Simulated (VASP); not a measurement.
**MgTe2Pb: what each functional gives, and what it costs**

How does the gap of MgTe2Pb depend on the functional? The levels: PBE, LDA, PBEsol, r2SCAN, TB-mBJ, HSE06, LAK, r2SCAN50, B3LYP, PBE-EpsX, PBE + SOC and r2SCAN + SOC. The cell is invented: it takes the structure of a Materials Project entry for MgCdTe2 (space group 115 there), with some of its atoms replaced by other elements, volume scaled by an estimate. It may not be a known or stable phase. LASPH is on for some levels and off for others; the table marks which.

Main program and level: VASP 6.6.1; PBE; plane waves and PAW (Pb_d, Te, Mg), in the first sound run; inputs show where later runs differ.

## 1. The structure

Before any relaxation, the start is as follows. Symmetry: P-4m2, No. 115, tetragonal system. Conventional cell: a = 4.735 Å, b = 4.735 Å, c = 6.661 Å, α = 90.00°, β = 90.00°, γ = 90.00°. Pb has 4 Te at 2.92 Å nearest. Nearest to Te lie 2 Mg at 2.87 Å and 2 Pb at 2.92 Å. Nearest to Mg lie 4 Te at 2.87 Å. It derives from MgCdTe2. it takes the structure of a Materials Project entry for MgCdTe2 (space group 115 there), with some of its atoms replaced by other elements, volume scaled by an estimate. Farther neighbours and most contacts between anions are not listed.

As a file:

```cif
data_structure
_symmetry_space_group_name_H-M 'P-4m2'
_symmetry_Int_Tables_number 115
_cell_length_a 4.7347
_cell_length_b 4.7347
_cell_length_c 6.6608
_cell_angle_alpha 90.000
_cell_angle_beta 90.000
_cell_angle_gamma 90.000
_cell_volume 149.32
loop_
_atom_site_label
_atom_site_type_symbol
_atom_site_symmetry_multiplicity
_atom_site_Wyckoff_symbol
_atom_site_fract_x
_atom_site_fract_y
_atom_site_fract_z
_atom_site_occupancy
Pb1 Pb 1 a 0.00000 0.00000 0.00000 1
Te1 Te 2 g 0.00000 0.50000 0.25545 1
Mg1 Mg 1 c 0.50000 0.50000 0.50000 1
```

## 2. Rough relaxation of the start cell

The start is only an estimate, so a cheap relaxation brings it near a minimum before any careful run. PBE, the usual starting point, adds the gradient of the density.

File INCAR:

```
SYSTEM = MgTe2Pb
PREC = Normal
ENCUT = 400
EDIFF = 1E-05
NELM = 60
ISMEAR = -1
SIGMA = 0.05
LREAL = .FALSE.
ALGO = Fast
GGA = PE
NBANDS = 20
LORBIT = 11
LWAVE = .FALSE.
LCHARG = .FALSE.
KPAR = 4
IBRION = 2
NSW = 40
ISIF = 3
EDIFFG = -0.04
```

File POSCAR:

```
MgTe2Pb
1.0
    4.7347140000      0.0000000000      0.0000000000
    0.0000000000      4.7347140000      0.0000000000
    0.0000000000      0.0000000000      6.6608280000
Pb Te Mg
1 2 1
Direct
    0.0000000000      0.0000000000      0.0000000000
    0.0000000000      0.5000000000      0.2554496500
    0.5000000000      0.0000000000      0.7445503500
    0.5000000000      0.5000000000      0.5000000000
```

File KPOINTS:

```
Automatic mesh
0
Gamma
4 4 3
0 0 0
```

Potentials, in the order of the species: Pb_d, Te and Mg (PBE family, release 64).

Command:

```sh
mpirun -np 4 vasp_std
```

Numbers of over 12 decimals in the logs are rounded to 6 here.

Output:

```text
[banner, memory and clock lines left out]
running    4 mpi-ranks, on    1 nodes
 distrk:  each k-point on    1 cores,    4 groups
 distr:  one band on    1 cores,    1 groups

 POSCAR found type information on POSCAR PbTeMg
 POSCAR found :  3 types and       4 ions
 LDA part: xc-table for (Slater+PW92), standard interpolation
 POSCAR, INCAR and KPOINTS ok, starting setup
 FFT: planning ... GRIDC
 FFT: planning ... GRID_SOFT
 FFT: planning ... GRID
 WAVECAR not read
 entering main loop
       N       E                     dE             d eps       ncg     rms          rms(c)
DAV:   1     0.186921391191E+03    0.18692E+03   -0.97700E+03   480   0.963E+02
DAV:   2     0.390315491589E+01   -0.18302E+03   -0.17685E+03   508   0.266E+02
DAV:   3    -0.127038274198E+02   -0.16607E+02   -0.16400E+02   648   0.903E+01
DAV:   4    -0.132136852850E+02   -0.50986E+00   -0.50945E+00   620   0.195E+01
DAV:   5    -0.132264607393E+02   -0.12775E-01   -0.12775E-01   676   0.264E+00    0.561E+00
RMM:   6    -0.128918298410E+02    0.33463E+00   -0.42515E-01   480   0.269E+00    0.336E+00
RMM:   7    -0.128567992881E+02    0.35031E-01   -0.44756E-01   480   0.251E+00    0.106E+00
RMM:   8    -0.128562110264E+02    0.58826E-03   -0.36596E-02   502   0.147E+00    0.142E-01
RMM:   9    -0.128564473888E+02   -0.23636E-03   -0.79237E-03   589   0.792E-01    0.180E-01
RMM:  10    -0.128566776027E+02   -0.23021E-03   -0.14321E-03   564   0.269E-01    0.155E-01
RMM:  11    -0.128568404785E+02   -0.16288E-03   -0.40328E-04   485   0.141E-01    0.229E-02
RMM:  12    -0.128568312415E+02    0.92371E-05   -0.10041E-04   442   0.867E-02    0.169E-02
RMM:  13    -0.128568380012E+02   -0.67597E-05   -0.52614E-05   413   0.689E-02
   1 F= -.12856838E+02 E0= -.12856632E+02  d E =-.128568E+02
 curvature:   0.00 expect dE= 0.000E+00 dE for cont linesearch  0.000E+00
 trial: gam= 0.00000 g(F)=  0.270E+00 g(S)=  0.683E+00 ort = 0.000E+00 (trialstep = 0.100E+01)
 search vector abs. value=  0.953E+00
 bond charge predicted
       N       E                     dE             d eps       ncg     rms          rms(c)
DAV:   1    -0.177208740644E+02   -0.48640E+01   -0.16474E+02   636   0.196E+02    0.108E+01
RMM:   2    -0.140801796025E+02    0.36407E+01   -0.75415E+00   480   0.337E+01    0.472E+00
RMM:   3    -0.132406530944E+02    0.83953E+00   -0.43044E+00   480   0.229E+01    0.816E-01
RMM:   4    -0.132709061013E+02   -0.30253E-01   -0.46754E-01   540   0.546E+00    0.742E-01
RMM:   5    -0.132732400951E+02   -0.23340E-02   -0.59459E-02   591   0.300E+00    0.758E-01
RMM:   6    -0.132753643000E+02   -0.21242E-02   -0.30967E-02   495   0.191E+00    0.298E-01
RMM:   7    -0.132719690005E+02    0.33953E-02   -0.13608E-02   487   0.148E+00    0.235E-01
RMM:   8    -0.132723433334E+02   -0.37433E-03   -0.58442E-03   627   0.694E-01    0.128E-01
RMM:   9    -0.132724072277E+02   -0.63894E-04   -0.53582E-04   562   0.204E-01    0.132E-01
RMM:  10    -0.132724333874E+02   -0.26160E-04   -0.11485E-04   483   0.894E-02    0.107E-01
RMM:  11    -0.132724697677E+02   -0.36380E-04   -0.38974E-04   445   0.977E-02    0.735E-02
RMM:  12    -0.132724320672E+02    0.37700E-04   -0.82098E-05   469   0.853E-02    0.647E-02
RMM:  13    -0.132724291450E+02    0.29221E-05   -0.15277E-05   320   0.313E-02
   2 F= -.13272429E+02 E0= -.13272428E+02  d E =-.415591E+00
[...]
3 F= -.13274282E+02 E0= -.13274281E+02  d E =-.417444E+00
[...]
4 F= -.13274271E+02 E0= -.13274270E+02  d E =-.417433E+00
[...]
5 F= -.13340032E+02 E0= -.13340031E+02  d E =-.657609E-01
[...]
6 F= -.13411265E+02 E0= -.13411264E+02  d E =-.136994E+00
[...]
7 F= -.13414072E+02 E0= -.13414071E+02  d E =-.139800E+00
[...]
8 F= -.13415439E+02 E0= -.13415439E+02  d E =-.136755E-02
 trial-energy change:   -0.001368  1 .order   -0.001991   -0.008885    0.004903
 step:   0.8506(harm=  0.9479)  dis= 0.00789  next Energy=   -13.416520 (dE=-0.245E-02)
 bond charge predicted
       N       E                     dE             d eps       ncg     rms          rms(c)
DAV:   1    -0.134270937615E+02   -0.11659E-01   -0.36789E-01   624   0.727E+00    0.551E-01
RMM:   2    -0.134179742636E+02    0.91195E-02   -0.18231E-02   480   0.150E+00    0.223E-01
RMM:   3    -0.134162379209E+02    0.17363E-02   -0.88784E-03   480   0.877E-01    0.413E-02
RMM:   4    -0.134163549128E+02   -0.11699E-03   -0.13609E-03   592   0.303E-01    0.431E-02
RMM:   5    -0.134163696060E+02   -0.14693E-04   -0.16032E-04   490   0.112E-01    0.378E-02
RMM:   6    -0.134163883365E+02   -0.18730E-04   -0.12142E-04   460   0.134E-01    0.182E-02
RMM:   7    -0.134163780491E+02    0.10287E-04   -0.49353E-05   346   0.745E-02    0.614E-03
RMM:   8    -0.134163783775E+02   -0.32844E-06   -0.13955E-05   267   0.346E-02
   9 F= -.13416378E+02 E0= -.13416378E+02  d E =-.230684E-02
 curvature:  -0.59 expect dE=-0.853E-04 dE for cont linesearch -0.135E-04
 trial: gam=-0.02170 g(F)=  0.452E-05 g(S)=  0.139E-03 ort = 0.422E-03 (trialstep = 0.135E+01)
 search vector abs. value=  0.129E-03
 reached required accuracy - stopping structural energy minimisation
```

It took 13 s on 4 MPI ranks of Intel Xeon 6975P-C (Granite Rapids), shared host; peak memory 0.64 GiB.

The logs omit lines about the potential files and the build; timing stands in the text.

Parts of OUTCAR (step 2):

```text
ion  position               nearest neighbor table
   1  0.000  0.000  0.000-   2 2.92   3 2.92   2 2.92   3 2.92
   2  0.000  0.500  0.255-   4 2.87   4 2.87   1 2.92   1 2.92
   3  0.500  0.000  0.745-   4 2.87   4 2.87   1 2.92   1 2.92
   4  0.500  0.500  0.500-   2 2.87   3 2.87   3 2.87   2 2.87

  LATTYP: Found a simple tetragonal cell.
 ALAT       =     4.7347140000
 C/A-ratio  =     1.4068068314

 Subroutine GETGRP returns: Found  8 space group operations
 (whereof  8 operations were pure point group operations)

The static configuration has the point symmetry D_2d.

 Found     12 irreducible k-points:

   k-points           NKPTS =     12   k-points in BZ     NKDIM =     12   number of bands    NBANDS=     20

   dimension x,y,z NGX =    24 NGY =   24 NGZ =   36
   dimension x,y,z NGXF=    48 NGYF=   48 NGZF=   72

   ENCUT  =  400.0 eV  29.40 Ry    5.42 a.u.   7.72  7.72 10.86*2*pi/ulx,y,z

   NELECT =      28.0000    total number of electrons

 k-points in reciprocal lattice and weights: Automatic mesh
   0.00000000  0.00000000  0.00000000       0.021
   0.25000000  0.00000000  0.00000000       0.083
   0.50000000  0.00000000  0.00000000       0.042
   0.25000000  0.25000000  0.00000000       0.083
   0.50000000  0.25000000  0.00000000       0.083
   0.50000000  0.50000000  0.00000000       0.021
   0.00000000  0.00000000  0.33333333       0.042
   0.25000000  0.00000000  0.33333333       0.167
   0.50000000  0.00000000  0.33333333       0.083
   0.25000000  0.25000000  0.33333333       0.167
   0.50000000  0.25000000  0.33333333       0.167
   0.50000000  0.50000000  0.33333333       0.042

 average (electrostatic) potential at core
       1 -94.6608       2 -90.9743       3 -90.9743       4 -39.3374

 E-fermi :   3.2450

 k-point     1 :       0.0000    0.0000    0.0000
  band No.  band energies     occupation
    ...
     10       0.4212      2.00000
     11       0.8919      2.00000
     12       1.2707      2.00000
     13       1.6655      2.00000
     14       1.6655      2.00000
     15       4.3148      0.00000
     16       4.5696      0.00000
     17       5.0388      0.00000
     18       5.0388      0.00000
     19       5.7982      0.00000
    ...

 k-point     2 :       0.2500    0.0000    0.0000
  band No.  band energies     occupation
    ...
     10      -0.0746      2.00000
     11       0.6322      2.00000
     12       0.8964      2.00000
     13       1.5404      2.00000
     14       2.2929      2.00000
     15       4.5161      0.00000
     16       5.1084      0.00000
     17       5.2076      0.00000
     18       5.5883      0.00000
     19       6.8287      0.00000
    ...

 k-point     3 :       0.5000    0.0000    0.0000
  band No.  band energies     occupation
    ...
     10      -0.1782      2.00000
     11       0.1810      2.00000
     12       1.1095      2.00000
     13       1.1423      2.00000
     14       2.6254      1.99999
     15       5.1491      0.00000
     16       5.1841      0.00000
     17       5.4353      0.00000
     18       5.5781      0.00000
     19       7.4326      0.00000
    ...

  Total       -0.0423825     -0.0423825      0.0891443      0.0000000      0.0000000      0.0000000
  in kB       -0.4120855     -0.4120855      0.8667508      0.0000000      0.0000000      0.0000000
  external PRESSURE =       0.0141932 kB  Pullay stress =       0.0000000 kB

  energy-cutoff  :      400.00
  volume of cell :      164.78
      direct lattice vectors                 reciprocal lattice vectors
     4.855687207 -0.000000000 -0.000000000     0.205944073  0.000000000  0.000000000
    -0.000000000  4.855687207 -0.000000000    -0.000000000  0.205944073 -0.000000000
    -0.000000000  0.000000000  6.988893545     0.000000000  0.000000000  0.143084165

 POSITION                                       TOTAL-FORCE (eV/Angst)
 -----------------------------------------------------------------------------------
      0.00000      0.00000      0.00000        -0.000000      0.000000      0.000000
     -0.00000      2.42784      2.01599        -0.000000      0.000000      0.006847
      2.42784      4.85569      4.97290         0.000000     -0.000000     -0.006847
      2.42784      2.42784      3.49445         0.000000     -0.000000      0.000000
 -----------------------------------------------------------------------------------
    total drift:                                0.000000      0.000000     -0.000000

  FREE ENERGIE OF THE ION-ELECTRON SYSTEM (eV)
  ---------------------------------------------------
  free  energy   TOTEN  =       -13.4163783775 eV

  energy  without entropy=      -13.4163775052  energy(sigma->0) =      -13.41637794

 reached required accuracy - stopping structural energy minimisation

 total charge
# of ion       s       p       d       tot
------------------------------------------
    1        1.479   0.585   9.816  11.881
    2        1.356   2.061   0.011   3.427
    3        1.356   2.061   0.011   3.427
    4        0.170   0.116   0.022   0.307
--------------------------------------------------
tot          4.361   4.822   9.860  19.043

[... 3 further parts left out ...]
```

CONTCAR:

```
MgTe2Pb
   1.00000000000000
     4.8556872068699333   -0.0000000000000000   -0.0000000000000000
    -0.0000000000000000    4.8556872068699333   -0.0000000000000000
    -0.0000000000000000    0.0000000000000000    6.9888935447191018
  Pb              Te              Mg
     1     2     1
Direct
     0.0000000000000000    0.0000000000000000    0.0000000000000000
     0.0000000000000000    0.5000000000000000    0.2884569215146484
     0.5000000000000000    1.0000000000000000    0.7115430784853516
     0.5000000000000000    0.5000000000000000    0.5000000000000000
```

The gap is read on the k-mesh alone, so it is an upper bound where the band edges lie off the mesh. This relaxation is a rough one on cheap settings, only to bring the start near its minimum. After so large a change of volume the plane waves of the start cell no longer fit, so the final stress carries a basis-set error. The run keeps the 8 symmetry operations of its start, so it cannot find a distortion of lower symmetry.

The steps of the relaxation:

```tsv
step	energy less that of the first step (eV)	largest force (eV/Å)	pressure (GPa)	volume (Å³)
1	0.0000	1.6724	4.66	149.32
2	-0.4156	0.6871	-0.93	174.03
3	-0.4174	0.7334	-0.80	172.47
4	-0.4174	0.7476	-0.70	171.98
5	-0.4832	0.5693	-0.48	169.42
6	-0.5544	0.0570	0.50	161.86
7	-0.5572	0.0641	0.38	163.17
8	-0.5586	0.0339	-0.24	165.97
9	-0.5595	0.0068	0.00	164.78
```

```tsv
conventional cell, symmetrised	before	after	change
a (Å)	4.735	4.856	+2.6 %
b (Å)	4.735	4.856	+2.6 %
c (Å)	6.661	6.989	+4.9 %
volume (Å³/atom)	37.33	41.20	+10.4 %
```

The atoms that moved most (Å, as changes of fractional coordinates times the final cell):

```tsv
atom	dx	dy	dz	length
Te2	0.000	0.000	0.231	0.231
Te3	0.000	0.000	-0.231	0.231
```

The relaxed structure:

```xyz
4
Lattice="4.8557 0.0000 0.0000 0.0000 4.8557 0.0000 0.0000 0.0000 6.9889" Properties=species:S:1:pos:R:3 pbc="T T T"
Pb    0.0000    0.0000    0.0000
Te    0.0000    2.4278    2.0160
Te    2.4278    0.0000    4.9729
Mg    2.4278    2.4278    3.4944
```

A gap read on the k-mesh alone can miss the band edges.

This step gave:

| Quantity | Value |
| --- | --- |
| electrons | 28 |
| bands | 20 |
| irreducible k-points | 12 |
| symmetry operations | 8 |
| free energy (TOTEN) | -13.42 eV |
| Fermi energy | 3.245 eV |
| pressure | 0.001419 GPa |
| metallic | no |
| valence top at k | 0.5, 0, 0 |
| conduction bottom at k | 0.5, 0.5, 0 |
| least direct gap at k | 0.25, 0.25, 0 |
| SCF cycles over all ionic steps | 80 |
| gap on the k-mesh | 1.208 eV |
| least direct gap on the k-mesh | 1.837 eV |

It ends with a largest force of 0.007 eV/Å and a pressure of 0.00 GPa.

## 3. Second relaxation

A relaxation keeps the plane waves of the cell it began with, so it is repeated from the new cell, on a basis made for it.

INCAR is that of step 2.

File POSCAR:

```
MgTe2Pb
1.0
    4.8556872069      0.0000000000      0.0000000000
    0.0000000000      4.8556872069      0.0000000000
    0.0000000000      0.0000000000      6.9888935447
Pb Te Mg
1 2 1
Direct
    0.0000000000      0.0000000000      0.0000000000
    0.0000000000      0.5000000000      0.2884569215
    0.5000000000      0.0000000000      0.7115430785
    0.5000000000      0.5000000000      0.5000000000
```

KPOINTS is that of step 2.

Command:

```sh
mpirun -np 4 vasp_std
```

Output:

```text
[... set-up lines as in an earlier step ...]
 entering main loop
       N       E                     dE             d eps       ncg     rms          rms(c)
DAV:   1     0.183418549208E+03    0.18342E+03   -0.94477E+03   480   0.934E+02
DAV:   2     0.316927620203E+01   -0.18025E+03   -0.17420E+03   516   0.262E+02
DAV:   3    -0.133888336826E+02   -0.16558E+02   -0.16407E+02   604   0.871E+01
DAV:   4    -0.138726418957E+02   -0.48381E+00   -0.48342E+00   624   0.194E+01
DAV:   5    -0.138880167558E+02   -0.15375E-01   -0.15374E-01   676   0.291E+00    0.415E+00
RMM:   6    -0.134458193502E+02    0.44220E+00   -0.56983E-01   480   0.334E+00    0.248E+00
RMM:   7    -0.134155075807E+02    0.30312E-01   -0.37999E-01   481   0.258E+00    0.118E+00
RMM:   8    -0.134199608978E+02   -0.44533E-02   -0.31871E-02   517   0.185E+00    0.158E-01
RMM:   9    -0.134201560731E+02   -0.19518E-03   -0.12568E-02   539   0.845E-01    0.192E-01
RMM:  10    -0.134206940662E+02   -0.53799E-03   -0.29672E-03   563   0.434E-01    0.127E-01
RMM:  11    -0.134207700424E+02   -0.75976E-04   -0.59533E-04   491   0.191E-01    0.567E-02
RMM:  12    -0.134208277517E+02   -0.57709E-04   -0.17925E-04   498   0.108E-01    0.110E-02
RMM:  13    -0.134208321479E+02   -0.43962E-05   -0.37406E-05   384   0.543E-02
   1 F= -.13420832E+02 E0= -.13420832E+02  d E =-.134208E+02
 curvature:   0.00 expect dE= 0.000E+00 dE for cont linesearch  0.000E+00
 trial: gam= 0.00000 g(F)=  0.448E-05 g(S)=  0.200E-03 ort = 0.000E+00 (trialstep = 0.100E+01)
 search vector abs. value=  0.204E-03
 reached required accuracy - stopping structural energy minimisation
```

Wall time 3.6 s (4 MPI ranks); peak memory 0.64 GiB; 7.9 s of CPU time.

OUTCAR, selected parts (step 3):

```text
  LATTYP: Found a simple tetragonal cell.
 ALAT       =     4.8556872069
 C/A-ratio  =     1.4393212015

The static configuration has the point symmetry D_2d.

 Found     12 irreducible k-points:

   ENCUT  =  400.0 eV  29.40 Ry    5.42 a.u.   7.92  7.92 11.40*2*pi/ulx,y,z

   NELECT =      28.0000    total number of electrons

 E-fermi :   3.2441

 k-point     1 :       0.0000    0.0000    0.0000
  band No.  band energies     occupation
    ...
     10       0.4209      2.00000
     11       0.8914      2.00000
     12       1.2702      2.00000
     13       1.6651      2.00000
     14       1.6651      2.00000
     15       4.3135      0.00000
     16       4.5684      0.00000
     17       5.0387      0.00000
     18       5.0387      0.00000
     19       5.7975      0.00000
    ...

 k-point     2 :       0.2500    0.0000    0.0000
  band No.  band energies     occupation
    ...
     10      -0.0751      2.00000
     11       0.6319      2.00000
     12       0.8959      2.00000
     13       1.5400      2.00000
     14       2.2925      2.00000
     15       4.5151      0.00000
     16       5.1072      0.00000
     17       5.2075      0.00000
     18       5.5880      0.00000
     19       6.8277      0.00000
    ...

  Total       -0.0102725     -0.0102725      0.1278146      0.0000000     -0.0000000      0.0000000
  in kB       -0.0998796     -0.0998796      1.2427428      0.0000000     -0.0000000      0.0000000
  external PRESSURE =       0.3476612 kB  Pullay stress =       0.0000000 kB

  energy-cutoff  :      400.00
  volume of cell :      164.78
      direct lattice vectors                 reciprocal lattice vectors
     4.855687207  0.000000000  0.000000000     0.205944073  0.000000000  0.000000000
     0.000000000  4.855687207  0.000000000     0.000000000  0.205944073  0.000000000
     0.000000000  0.000000000  6.988893545     0.000000000  0.000000000  0.143084165

 POSITION                                       TOTAL-FORCE (eV/Angst)
 -----------------------------------------------------------------------------------
      0.00000      0.00000      0.00000         0.000000      0.000000      0.000000
      0.00000      2.42784      2.01599         0.000000      0.000000      0.006815
      2.42784      0.00000      4.97290         0.000000      0.000000     -0.006815
      2.42784      2.42784      3.49445         0.000000     -0.000000      0.000000
 -----------------------------------------------------------------------------------
    total drift:                                0.000000      0.000000     -0.000000

  FREE ENERGIE OF THE ION-ELECTRON SYSTEM (eV)
  ---------------------------------------------------
  free  energy   TOTEN  =       -13.4208321479 eV

  energy  without entropy=      -13.4208312664  energy(sigma->0) =      -13.42083171

 total charge
# of ion       s       p       d       tot
------------------------------------------
    1        1.479   0.585   9.817  11.881
    2        1.356   2.060   0.011   3.427
    3        1.356   2.060   0.011   3.427
    4        0.170   0.116   0.022   0.307
--------------------------------------------------
tot          4.361   4.822   9.860  19.043

[... 5 parts as in an earlier step ...]

[... 6 further parts left out ...]
```

Little changed from the start: no atom moved by 0.005 Å and no cell edge by 0.1 %.

This step gave:

```yaml
fermi_energy: 3.244 eV
pressure: 0.03477 GPa
scf_cycles_over_all_ionic_steps: 13
gap_on_the_k_mesh: 1.207 eV
```

It ends with a largest force of 0.007 eV/Å and a pressure of 0.03 GPa. The volume moved by under 0.01 %: the run met its threshold at the first step.

[end of part 1 of 8]

[Lines on the potential files, build, host, timing and source positions are cut from VASP's logs without a mark.]

[Logs are printed without paths, hosts, clocks, repeated set-up lines and the standing remarks that a program may print on its own settings, such as how far it seeks lower states.]

[Hosts, paths, dates, database ids (printed as entryN), source tags and the programs' standing remarks are cut or masked in the printed files.]

[A measured line is paired with the nearest computed mode of its activity, which favours agreement.]

[In band tables of VASP the shares of atoms and orbitals are scaled to a sum of 1 inside the atoms' spheres.]
